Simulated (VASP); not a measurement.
# TiPt3: molecular dynamics, part 3 of 3

Wanted: temperature and structure of TiPt3 along a short trajectory. The start is a cell from a database of measured crystal structures.

VASP 6.6.1; LDA; plane waves and PAW (Pt, Ti).

So far. Step 2 (Relax the host): The run ended after 3 ionic steps, 0.021 eV below its first step, once forces and stress met EDIFFG = -0.02.

The database entry behind the starting cell is an old determination (1943), so it need not match the best structure at ambient conditions.

## Step 3: Molecular dynamics (continued)

OUTCAR, selected parts (step 3):

```text
 Found      4 irreducible k-points:

   k-points           NKPTS =      4   k-points in BZ     NKDIM =      4   number of bands    NBANDS=    160

   dimension x,y,z NGX =    28 NGY =   28 NGZ =   28
   dimension x,y,z NGXF=    56 NGYF=   56 NGZF=   56

   ENCUT  =  220.0 eV  16.17 Ry    4.02 a.u.   9.36  9.36  9.36*2*pi/ulx,y,z

   NELECT =     272.0000    total number of electrons

 E-fermi :  10.4611

 k-point     1 :       0.2500    0.2500    0.2500
  band No.  band energies     occupation
    ...
    132       9.9111      1.99025
    133       9.9294      1.98838
    134      10.0864      1.94803
    135      10.2722      1.72268
    136      10.3528      1.48064
    137      10.6210      0.35116
    138      10.6882      0.20024
    139      10.7266      0.14251
    140      10.7746      0.09204
    141      10.8508      0.04510
    ...

 k-point     2 :      -0.2500    0.2500    0.2500
  band No.  band energies     occupation
    ...
    132       9.8824      1.99261
    133       9.9625      1.98404
    134      10.0685      1.95609
    135      10.2786      1.70766
    136      10.3656      1.43170
    137      10.6460      0.28657
    138      10.6688      0.23652
    139      10.7296      0.13870
    140      10.8020      0.07136
    141      10.8412      0.04938
    ...

  Total       -0.4417120      1.8535803      3.7294978     -1.0693194      3.4894943     -0.6413606
  in kB       -1.5249524      6.3992419     12.8756004     -3.6916846     12.0470199     -2.2142130
  external PRESSURE =       5.9166300 kB  Pullay stress =       0.0000000 kB

  energy-cutoff  :      220.00
  volume of cell :      464.08
      direct lattice vectors                 reciprocal lattice vectors
     7.742201732  0.000000000  0.000000000     0.129162225  0.000000000  0.000000000
     0.000000000  7.742201732  0.000000000     0.000000000  0.129162225  0.000000000
     0.000000000  0.000000000  7.742201732     0.000000000  0.000000000  0.129162225

 POSITION                                       TOTAL-FORCE (eV/Angst)
 -----------------------------------------------------------------------------------
      1.89996      2.06027      7.72900         0.236823     -1.223062     -0.400557
      2.00576      1.81384      3.73551        -1.174363      1.152403      1.950375
      1.82257      5.89815      0.07187         1.198594     -1.128292     -0.348073
      2.03811      5.71981      3.95687        -0.611040     -0.355962     -2.633537
      5.68757      2.12612      0.11668         1.216820     -1.419327     -2.553495
      5.73570      1.79980      3.77708         1.246307      0.411331      1.368992
      5.88706      5.91176      0.08526        -0.406043     -1.149643     -1.856477
      5.83323      5.81112      3.84622        -0.366080      0.204575      0.790675
      2.01358      0.03182      1.87027        -0.341859     -0.638575     -0.225742
      1.87991      7.61033      5.75768        -0.098836      2.951837      0.414778
      1.93838      3.82032      1.96754        -0.002057      1.162035      0.103524
      1.84380      3.85318      5.80888         1.073651     -0.999664     -0.062782
      5.88132      7.63392      1.95599        -0.428986      2.337482     -0.255964
      5.79311      7.69042      5.81741         0.170529      0.063511      0.082061
      6.02115      3.92648      1.95216        -1.653641     -0.292583      0.445642
      5.72910      4.02498      5.72550         0.117599     -1.577427      1.526710
      0.00006      1.91543      1.97714         0.223744     -0.431213     -0.496905
      7.45247      1.92830      5.85811         2.548756      0.409884     -0.078005
      0.03877      5.78751      2.05782         1.544356      0.658366     -0.298645
      0.09855      5.75630      5.80991        -2.396877      0.464648      0.329420
      3.98115      1.98447      1.94186        -2.098510     -0.791235     -0.060540
      3.82150      1.85966      5.66476         0.005471      0.826971      1.435061
      3.96000      5.82394      1.90811        -1.517593     -0.435257      0.013652
      3.82745      5.87452      5.77269         0.987986     -1.034323      0.908696
      0.03277      7.70407      7.70202        -0.411053      0.752813      0.286998
      7.65163      0.08703      3.85583         1.050650     -0.536058      0.098178
      7.72377      3.84420      0.03447         0.462446      0.115034     -0.653403
      7.68588      4.00515      4.00840         0.477805     -1.259889     -0.563437
      3.83302      7.71960      7.45103         0.012800      0.080258      2.045849
      3.71069      0.01567      3.80270         1.070568     -0.580995      0.500756
      3.87608      3.82384      0.26381        -0.347500      0.843278     -1.630626
      4.09106      3.71296      3.85002        -1.788860      1.441376     -0.201129
 -----------------------------------------------------------------------------------
    total drift:                                0.001607      0.022295     -0.017951

  FREE ENERGIE OF THE ION-ELECTRON SYSTEM (eV)
  ---------------------------------------------------
  free  energy   TOTEN  =      -272.1210739079 eV

  energy  without entropy=     -271.5526060986  energy(sigma->0) =     -271.83684000

[... 5 further parts left out ...]
```

The trajectory, sampled:

```tsv
time (fs)	T (K)	potential (meV/atom)
2.0	1200	0.0
22.0	812	45.1
42.0	589	129.9
62.0	872	152.1
82.0	1118	153.1
102.0	900	186.7
122.0	1083	200.6
142.0	997	200.2
160.0	1243	170.4
180.0	1381	135.1
200.0	1424	154.9
220.0	1463	163.4
240.0	1453	159.8
260.0	1376	174.6
280.0	1071	169.7
300.0	1452	129.4
```

Mean square displacement at the end: Pt 0.023 Å², Ti 0.041 Å².

Positions (Å) and forces (eV/Å) at 300.0 fs:

```xyz
32
Lattice="7.742 0.000 0.000 0.000 7.742 0.000 0.000 0.000 7.742" Properties=species:S:1:pos:R:3:forces:R:3 pbc="T T T"
Pt    1.900    2.060    7.729    0.237   -1.223   -0.401
Pt    2.006    1.814    3.736   -1.174    1.152    1.950
Pt    1.823    5.898    0.072    1.199   -1.128   -0.348
Pt    2.038    5.720    3.957   -0.611   -0.356   -2.634
Pt    5.688    2.126    0.117    1.217   -1.419   -2.553
Pt    5.736    1.800    3.777    1.246    0.411    1.369
Pt    5.887    5.912    0.085   -0.406   -1.150   -1.856
Pt    5.833    5.811    3.846   -0.366    0.205    0.791
Pt    2.014    0.032    1.870   -0.342   -0.639   -0.226
Pt    1.880    7.610    5.758   -0.099    2.952    0.415
Pt    1.938    3.820    1.968   -0.002    1.162    0.104
Pt    1.844    3.853    5.809    1.074   -1.000   -0.063
Pt    5.881    7.634    1.956   -0.429    2.337   -0.256
Pt    5.793    7.690    5.817    0.171    0.064    0.082
Pt    6.021    3.926    1.952   -1.654   -0.293    0.446
Pt    5.729    4.025    5.725    0.118   -1.577    1.527
Pt    0.000    1.915    1.977    0.224   -0.431   -0.497
Pt    7.452    1.928    5.858    2.549    0.410   -0.078
Pt    0.039    5.788    2.058    1.544    0.658   -0.299
Pt    0.099    5.756    5.810   -2.397    0.465    0.329
Pt    3.981    1.984    1.942   -2.099   -0.791   -0.061
Pt    3.821    1.860    5.665    0.005    0.827    1.435
Pt    3.960    5.824    1.908   -1.518   -0.435    0.014
Pt    3.827    5.875    5.773    0.988   -1.034    0.909
Ti    0.033    7.704    7.702   -0.411    0.753    0.287
Ti    7.652    0.087    3.856    1.051   -0.536    0.098
Ti    7.724    3.844    0.034    0.462    0.115   -0.653
Ti    7.686    4.005    4.008    0.478   -1.260   -0.563
Ti    3.833    7.720    7.451    0.013    0.080    2.046
Ti    3.711    0.016    3.803    1.071   -0.581    0.501
Ti    3.876    3.824    0.264   -0.347    0.843   -1.631
Ti    4.091    3.713    3.850   -1.789    1.441   -0.201
```

This step gave:

| Item | Value |
| --- | --- |
| electronic cycles | 746 |
| electrons | 272 |
| mean temperature over the second half | 1346 K |
| mean potential energy over the second half | -8.474 eV/atom |

Second half of the stage. Pair distribution g(r) against r; read off at these points:

```tsv
r (Å)	Pt-Pt	Pt-Ti	Ti-Ti
0.04	0	0	0
0.30	0	0	0
0.64	0	0	0
0.90	0	0	0
1.16	0	0	0
1.41	0	0	0
1.76	0	0	0
2.01	0	0	0
2.27	0	0.126	0
2.61	3.98	5.07	0
2.70	4.92	5.92	0
2.87	2.75	3.87	0
3.13	0.121	0.271	0
3.39	0	0	0.093
3.73	0.968	0	3.52
3.90	1.53	0	3.17
3.99	1.10	0	3.46
4.24	0.098	0.026	0.098
4.59	1.74	2.76	0
4.67	2.80	3.93	0
4.84	2.05	3.03	0
5.10	0.242	0.402	0.436
5.36	1.17	0	3.25
5.44	1.77	0	3.83
5.70	0.494	0.084	2.06
5.96	1.01	1.50	0.05
```

Beyond half the shortest lattice vector, 3.9 Å, g(r) counts periodic images.

From every step, with the plain mean of all displacements taken off; figures from the saved frames alone differ a little. Table of mean square displacement by time:

```tsv
time (fs)	Pt (Å²)	Ti (Å²)
10	0.0012	0.007
20	0.0044	0.0232
30	0.0093	0.0425
40	0.0158	0.0547
50	0.024	0.0523
60	0.0323	0.0381
70	0.0401	0.023
80	0.0468	0.018
90	0.0518	0.0242
100	0.0549	0.0354
110	0.0563	0.0469
120	0.0566	0.0567
130	0.0557	0.0626
140	0.054	0.0635
150	0.0512	0.0573
160	0.0474	0.0454
170	0.043	0.035
180	0.0391	0.033
190	0.0358	0.0404
200	0.0335	0.0506
210	0.032	0.0562
220	0.0313	0.0548
230	0.031	0.0511
240	0.0307	0.0491
250	0.0303	0.0513
260	0.0298	0.0556
270	0.0288	0.0575
280	0.0271	0.0543
290	0.0249	0.047
```

## Step 4: Results

```yaml
stage_1_csvr_1200_to_1200_k: mean temperature over the second half 1346 K
```

**Reading.** Over the second half of the last stage the temperature averages 1346 K, against a target of 1200 K at its end. The stage lasts 298 fs, and over its second half the mean square displacements average 0.034 Å² for Pt and 0.049 Å² for Ti. In the last stage all atoms vibrate about fixed places. The run is short and the cell small, so averages carry sampling noise and a crystal can overheat past its melting point. The mean temperature lies 12 % over its target: the short run had not settled, so its averages are not those of equilibrium. Pair distances beyond half the cell's width count periodic images.

Wall times of the underlying runs (VASP, LDA, TiPt3), all on 4 MPI ranks of AMD EPYC 7R43 (Zen 3), shared host:

| run | atoms | k-mesh | cutoff | wall time |
| --- | --- | --- | --- | --- |
| cell relaxation | 4 | 6×6×6 | 350 eV | 18 s |
| dynamics of 150 steps | 32 | 2×2×2 | 220 eV | 32 min |

[Lines on the potential files, build, host, timing and source positions are cut from VASP's logs without a mark.]

[Logs are printed without paths, hosts, clocks, repeated set-up lines and the standing remarks that a program may print on its own settings, such as how far it seeks lower states.]

[Hosts, paths, dates, database ids (printed as entryN), source tags and the programs' standing remarks are cut or masked in the printed files.]

[Runs that stopped without an error message from VASP are left out.]
